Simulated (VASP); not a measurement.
# Li3Bi (P1) in VASP: notebook, part 3 of 3

VASP 6.6.1.

### 4 Single point, PBEsol

The input, INCAR:

```
ALGO     = Fast           # electronic algorithm
EDIFF    = 1E-6           # SCF threshold, eV
ENCUT    = 520            # plane-wave cutoff, eV
GGA      = PS             # functional
ISIF     = 2              # what is computed and relaxed
ISMEAR   = -1             # smearing method
LASPH    = T              # aspherical terms in the spheres
LCHARG   = F              # write CHGCAR
LREAL    = Auto         
LWAVE    = F              # write WAVECAR
NBANDS   = 62             # bands
NELM     = 100            # most SCF steps
PREC     = Accurate       # precision mode
SIGMA    = 0.0689         # smearing width, eV
```

The input, KPOINTS:

```
Automatic mesh
0
Gamma
  2 2 2
  0.5 0.5 0.5
```

The input, POSCAR:

```
Li3Bi
1.0
    6.7353048983      0.0000000000      0.0000000000
    0.0000000000     -6.7353048983      0.0000000000
    0.0000000000      0.0000000000     -6.7353048983
Li Bi
12 4
Direct
    0.7602965385      0.7309006904      0.7638657904
    0.2935693380      0.2845556406      0.7697348640
    0.2705470691      0.7765250540      0.2532076908
    0.7640619211      0.2566899385      0.2417201633
    0.4845044210     -0.0107272055      0.0179498927
    0.0100262722      0.5500475563     -0.0014535348
    0.0133269394      0.0718904351      0.4573155999
    0.5381585622      0.4574532329      0.4715306950
    0.2720173812      0.2497937399      0.2463579638
    0.7209260862      0.7244040283      0.2468354477
    0.8149222764      0.2483526767      0.7381950892
    0.2568234143      0.7857097904      0.7286682747
   -0.0003477200      0.5037853596      0.5016095115
    0.5020313187     -0.0067588625      0.4859013882
    0.5016264373      0.5034977705      0.0113117374
   -0.0103285599     -0.0027116812      0.0014146353
```

Potentials or basis: VASP PAW PBE potentials, release 64 (Li_sv, Bi_d).

Run with:

```bash
$ cat potpaw_PBE.64/Li_sv/POTCAR potpaw_PBE.64/Bi_d/POTCAR > POTCAR
$ mpirun -np 1 vasp_std > vasp.out
```

OUTCAR:

```text
EDIFF = 1E-6
   ENCUT = 520
   GGA = PS
   ISIF = 2
   ISMEAR = -1
   LASPH = T
   LREAL = Auto
   NELM = 100
   PREC = Accurate

 ion  position               nearest neighbor table
   1  0.760  0.731  0.764-  13 2.84  15 2.86  16 2.86  14 3.11
   2  0.294  0.285  0.770-  15 2.60  13 3.06  14 3.08  16 3.22
   3  0.271  0.777  0.253-   5 2.58  14 2.65  15 2.91  16 2.94  13 3.08
   4  0.764  0.257  0.242-   7 2.54   8 2.56  16 2.83  15 2.88  13 2.89  14 2.99
   5  0.485  0.989  0.018-   3 2.58  14 3.15
   6  0.010  0.550  0.999-  16 3.02
   7  0.013  0.072  0.457-   4 2.54   9 2.55  11 2.60  13 2.93  16 3.12
   8  0.538  0.457  0.472-   4 2.56  15 3.12  13 3.13  14 3.14
   9  0.272  0.250  0.246-   7 2.55  15 2.80  14 2.83  16 3.04  13 3.04
  10  0.721  0.724  0.247-  15 2.63  14 2.84  13 2.95  16 3.06
  11  0.815  0.248  0.738-   7 2.60  13 2.65  16 2.72  14 3.21
  12  0.257  0.786  0.729-  14 2.71  16 2.94  13 2.99  15 3.16
  13  1.000  0.504  0.502-  11 2.65   1 2.84   4 2.89   7 2.93  10 2.95  12 2.99   9 3.04   2 3.06
                             3 3.08   8 3.13
  14  0.502  0.993  0.486-   3 2.65  12 2.71   9 2.83  10 2.84   4 2.99   2 3.08   1 3.11   8 3.14
                             5 3.15  11 3.21
  15  0.502  0.503  0.011-   2 2.60  10 2.63   9 2.80   1 2.86   4 2.88   3 2.91   8 3.12  12 3.16

  16  0.990  0.997  0.001-  11 2.72   4 2.83   1 2.86  12 2.94   3 2.94   6 3.02   9 3.04  10 3.06
                             7 3.12   2 3.22

  LATTYP: Found a simple cubic cell.
 ALAT       =     6.7353048983

  Lattice vectors:

 A1 = (   6.7353048983,   0.0000000000,   0.0000000000)
 A2 = (   0.0000000000,  -6.7353048983,   0.0000000000)
 A3 = (   0.0000000000,   0.0000000000,  -6.7353048983)

Analysis of symmetry for initial positions (statically):
=====================================================================
 Subroutine PRICEL returns:
 Original cell was already a primitive cell.

 Routine SETGRP: Setting up the symmetry group for a
 simple cubic supercell.

 Subroutine GETGRP returns: Found  1 space group operations
 (whereof  1 operations were pure point group operations)
 out of a pool of 48 trial point group operations.

The static configuration has the point symmetry C_1 .

Analysis of symmetry for dynamics (positions and initial velocities):
=====================================================================
 Subroutine PRICEL returns:
 Original cell was already a primitive cell.

 Routine SETGRP: Setting up the symmetry group for a
 simple cubic supercell.

 Subroutine GETGRP returns: Found  1 space group operations
 (whereof  1 operations were pure point group operations)
 out of a pool of 48 trial point group operations.

The dynamic configuration has the point symmetry C_1 .

 Subroutine INISYM returns: Found  1 space group operations
 (whereof  1 operations are pure point group operations),
 and found     1 'primitive' translations

----------------------------------------------------------------------------------------

                                     Primitive cell

  volume of cell :     305.5426

  direct lattice vectors                    reciprocal lattice vectors
     6.735304898  0.000000000  0.000000000     0.148471378  0.000000000  0.000000000
     0.000000000 -6.735304898  0.000000000     0.000000000 -0.148471378  0.000000000
     0.000000000  0.000000000 -6.735304898     0.000000000  0.000000000 -0.148471378

[... 73 lines left out ...]
   number of dos      NEDOS =    301   number of ions     NIONS =     16
   total plane-waves  NPLWV = 125000
   dimension x,y,z NGX =    50 NGY =   50 NGZ =   50
   dimension x,y,z NGXF=   100 NGYF=  100 NGZF=  100
   ions per type =              12   4
   NGX,Y,Z   is equivalent  to a cutoff of  12.34, 12.34, 12.34 a.u.
   NGXF,Y,Z  is equivalent  to a cutoff of  24.68, 24.68, 24.68 a.u.
 SYSTEM =  unknown system
   PREC   = accura    normal or accurate (medium, high low for compatibility)
   ISTART =      0    job   : 0-new  1-cont  2-samecut
   ICHARG =      2    charge: 1-file 2-atom 10-const
   ISPIN  =      1    spin polarized calculation?
   LNONCOLLINEAR =      F non collinear calculations
   LSORBIT =      F    spin-orbit coupling
   LASPH  =      T    aspherical Exc in radial PAW
   ENCUT  =  520.0 eV  38.22 Ry    6.18 a.u.  12.52 12.52 12.52*2*pi/ulx,y,z
   NELM   =    100;   NELMIN=  2; NELMDL= -5     # of ELM steps
   EDIFF  = 0.1E-05   stopping-criterion for ELM
   LREAL  =      T    real-space projection
   EDIFFG = 0.1E-04   stopping-criterion for IOM
   NSW    =      0    number of steps for IOM
   IBRION =     -1    ionic relax: 0-MD 1-quasi-New 2-CG
   NFREE  =      0    steps in history (QN), initial steepest desc. (CG)
   ISIF   =      2    stress and relaxation
   ISYM   =      2    0-nonsym 1-usesym 2-fastsym
   POTIM  = 0.5000    time-step for ionic-motion
   TEBEG  =    0.0;   TEEND  =   0.0 temperature during run
   PSTRESS=    0.0 pullay stress
   NELECT =      96.0000    total number of electrons
   NUPDOWN=      -1.0000    fix difference up-down
   EMIN   =  10.00;   EMAX   =-10.00  energy-range for DOS
   EFERMI =   0.00;   METHOD = LEGACY
   ISMEAR =    -1;   SIGMA  =   0.07  broadening in eV -4-tet -1-fermi 0-gaus
   EFERMI_NEDOS =   21; number of points for ismear=-14 and -15
   IALGO  =     68    algorithm
   IMIX   =      4    mixing-type and parameters
     AMIX     =   0.40;   BMIX     =  1.00
     AMIX_MAG =   1.60;   BMIX_MAG =  1.00
  volume/ion in A,a.u.               =      19.10       128.87
  Fermi-wavevector in a.u.,A,eV,Ry     =   1.112947  2.103166 16.852883  1.238652
  Thomas-Fermi vector in A             =   2.249527
   LORBIT       =      0    0 simple, 1 ext, 2 COOP (PROOUT), +10 PAW based schemes
   GGA     = PS    functional components
   LHFCALC =     F    Hartree Fock is set to
   AEXX    =    0.0000 exact exchange contribution
   IVDW    =     0    specifies the selected vdW correction
   LEPSILON=     F    determine dielectric tensor
   LRPA    =     F    only Hartree local field effects (RPA)
 non-spin polarized calculation
 RMM-DIIS sequential band-by-band and
  energy-cutoff  :      520.00
  volume of cell :      305.54
 maximum number of plane-waves:      8261
 NGX is ok and might be reduce to    50
   NGX = 25   NGY = 25   NGZ = 25

 number of electron      96.0000013 magnetization

 Free energy of the ion-electron system (eV)
  ---------------------------------------------------
  ext. energy  EPLUGINS =         0.00000000
  ---------------------------------------------------
  free energy    TOTEN  =       -48.64136197 eV

  energy without entropy =      -48.64132194  energy(sigma->0) =      -48.64134196

 E-fermi :   4.3919     XC(G=0):  -8.7333

 val. band max:        3.6237058660   @ k =  -0.2500  -0.2500   0.2500
 cond. band min:       5.1636066226   @ k =  -0.2500   0.2500   0.2500
 fundamental gap:      1.5399007566
 Fermi energy:         4.3919350201

 k-point     1 :       0.2500    0.2500    0.2500
  band No.  band energies     occupation
      1     -42.6106      2.00000
      2     -42.5664      2.00000
      3     -42.5501      2.00000
      4     -42.4634      2.00000
      5     -41.8855      2.00000
      6     -41.8800      2.00000
[... 241 lines left out ...]
     59       8.1627      0.00000
     60       8.2798      0.00000
 [bands above 60 left out]

------------------------ aborting loop because EDIFF is reached ----------------------------------------

  FORCE on cell =-STRESS in cart. coord.  units (eV):
  Direction    XX          YY          ZZ          XY          YZ          ZX
  --------------------------------------------------------------------------------------
  -------------------------------------------------------------------------------------
  Total       -0.5128120      0.2562968      0.4882091     -0.4819055     -0.1503064      0.3196311
  in kB       -2.6890381      1.3439467      2.5600275     -2.5269733     -0.7881636      1.6760532
  external PRESSURE =       0.4049787 kB  Pullay stress =       0.0000000 kB

 VOLUME and BASIS-vectors are now :
 -----------------------------------------------------------------------------
  energy-cutoff  :      520.00
  volume of cell :      305.54
      direct lattice vectors                 reciprocal lattice vectors
     6.735304898  0.000000000  0.000000000     0.148471378  0.000000000  0.000000000
     0.000000000 -6.735304898  0.000000000     0.000000000 -0.148471378  0.000000000
     0.000000000  0.000000000 -6.735304898     0.000000000  0.000000000 -0.148471378

 POSITION                                       TOTAL-FORCE (eV/Angst)
 -----------------------------------------------------------------------------------
      5.12083     -4.92284     -5.14487        -0.227437     -0.327745      0.350243
      1.97728     -1.91657     -5.18440        -0.554981      0.472994      0.438892
      1.82222     -5.23013     -1.70543        -0.522723      0.489357     -0.032572
      5.14619     -1.72889     -1.62806        -0.082818      0.076192      0.276375
      3.26329     -6.66305     -0.12090         0.313176     -0.120795      0.210543
      0.06753     -3.70474     -6.72551         0.206160      0.223217     -0.147170
[... 8 lines left out ...]
      3.37861     -3.39121     -0.07619         0.097574     -0.100090      0.179468
      6.66574     -6.71704     -0.00953         0.498701      0.037808     -0.159658
 -----------------------------------------------------------------------------------
    total drift:                               -0.017320     -0.018564     -0.004226

  FREE ENERGIE OF THE ION-ELECTRON SYSTEM (eV)
  ---------------------------------------------------
  free  energy   TOTEN  =       -48.6413619728 eV

  energy  without entropy=      -48.6413219373  energy(sigma->0) =      -48.64134196
```

It took 6.5 min on 1 thread of AMD EPYC 9R45 (Zen 5), shared host; peak memory 0.34 GiB.

What came out:

- Free energy: -48.6414 eV
- Largest force: 0.909 eV/Å
- Band gap on the k mesh: 1.54 eV, indirect (least direct gap 1.55 eV)

Forces in eV/Å, atoms in the order of the input:
```
Li  -0.227 -0.328  0.350
Li  -0.555  0.473  0.439
Li  -0.523  0.489 -0.033
Li  -0.083  0.076  0.276
Li   0.313 -0.121  0.211
Li   0.206  0.223 -0.147
Li   0.094  0.602 -0.176
Li  -0.170 -0.173 -0.291
Li  -0.254 -0.195  0.136
Li   0.594 -0.515 -0.239
Li  -0.717  0.081 -0.351
Li  -0.199  0.316 -0.100
Bi   0.420 -0.210  0.281
Bi   0.505 -0.656 -0.374
Bi   0.098 -0.100  0.179
Bi   0.499  0.038 -0.160
```

Caveat: the cutoff is under 1.25 times the usual one of these potentials, so pressure, stress and relaxed cells hold a basis-set (Pulay) error; the PAW data sets were made with another functional, which shifts forces and pressure a little; spin-orbit coupling is left out, which as a rule narrows the gap of such compounds by several tenths of an eV. A k mesh can miss the band edges.
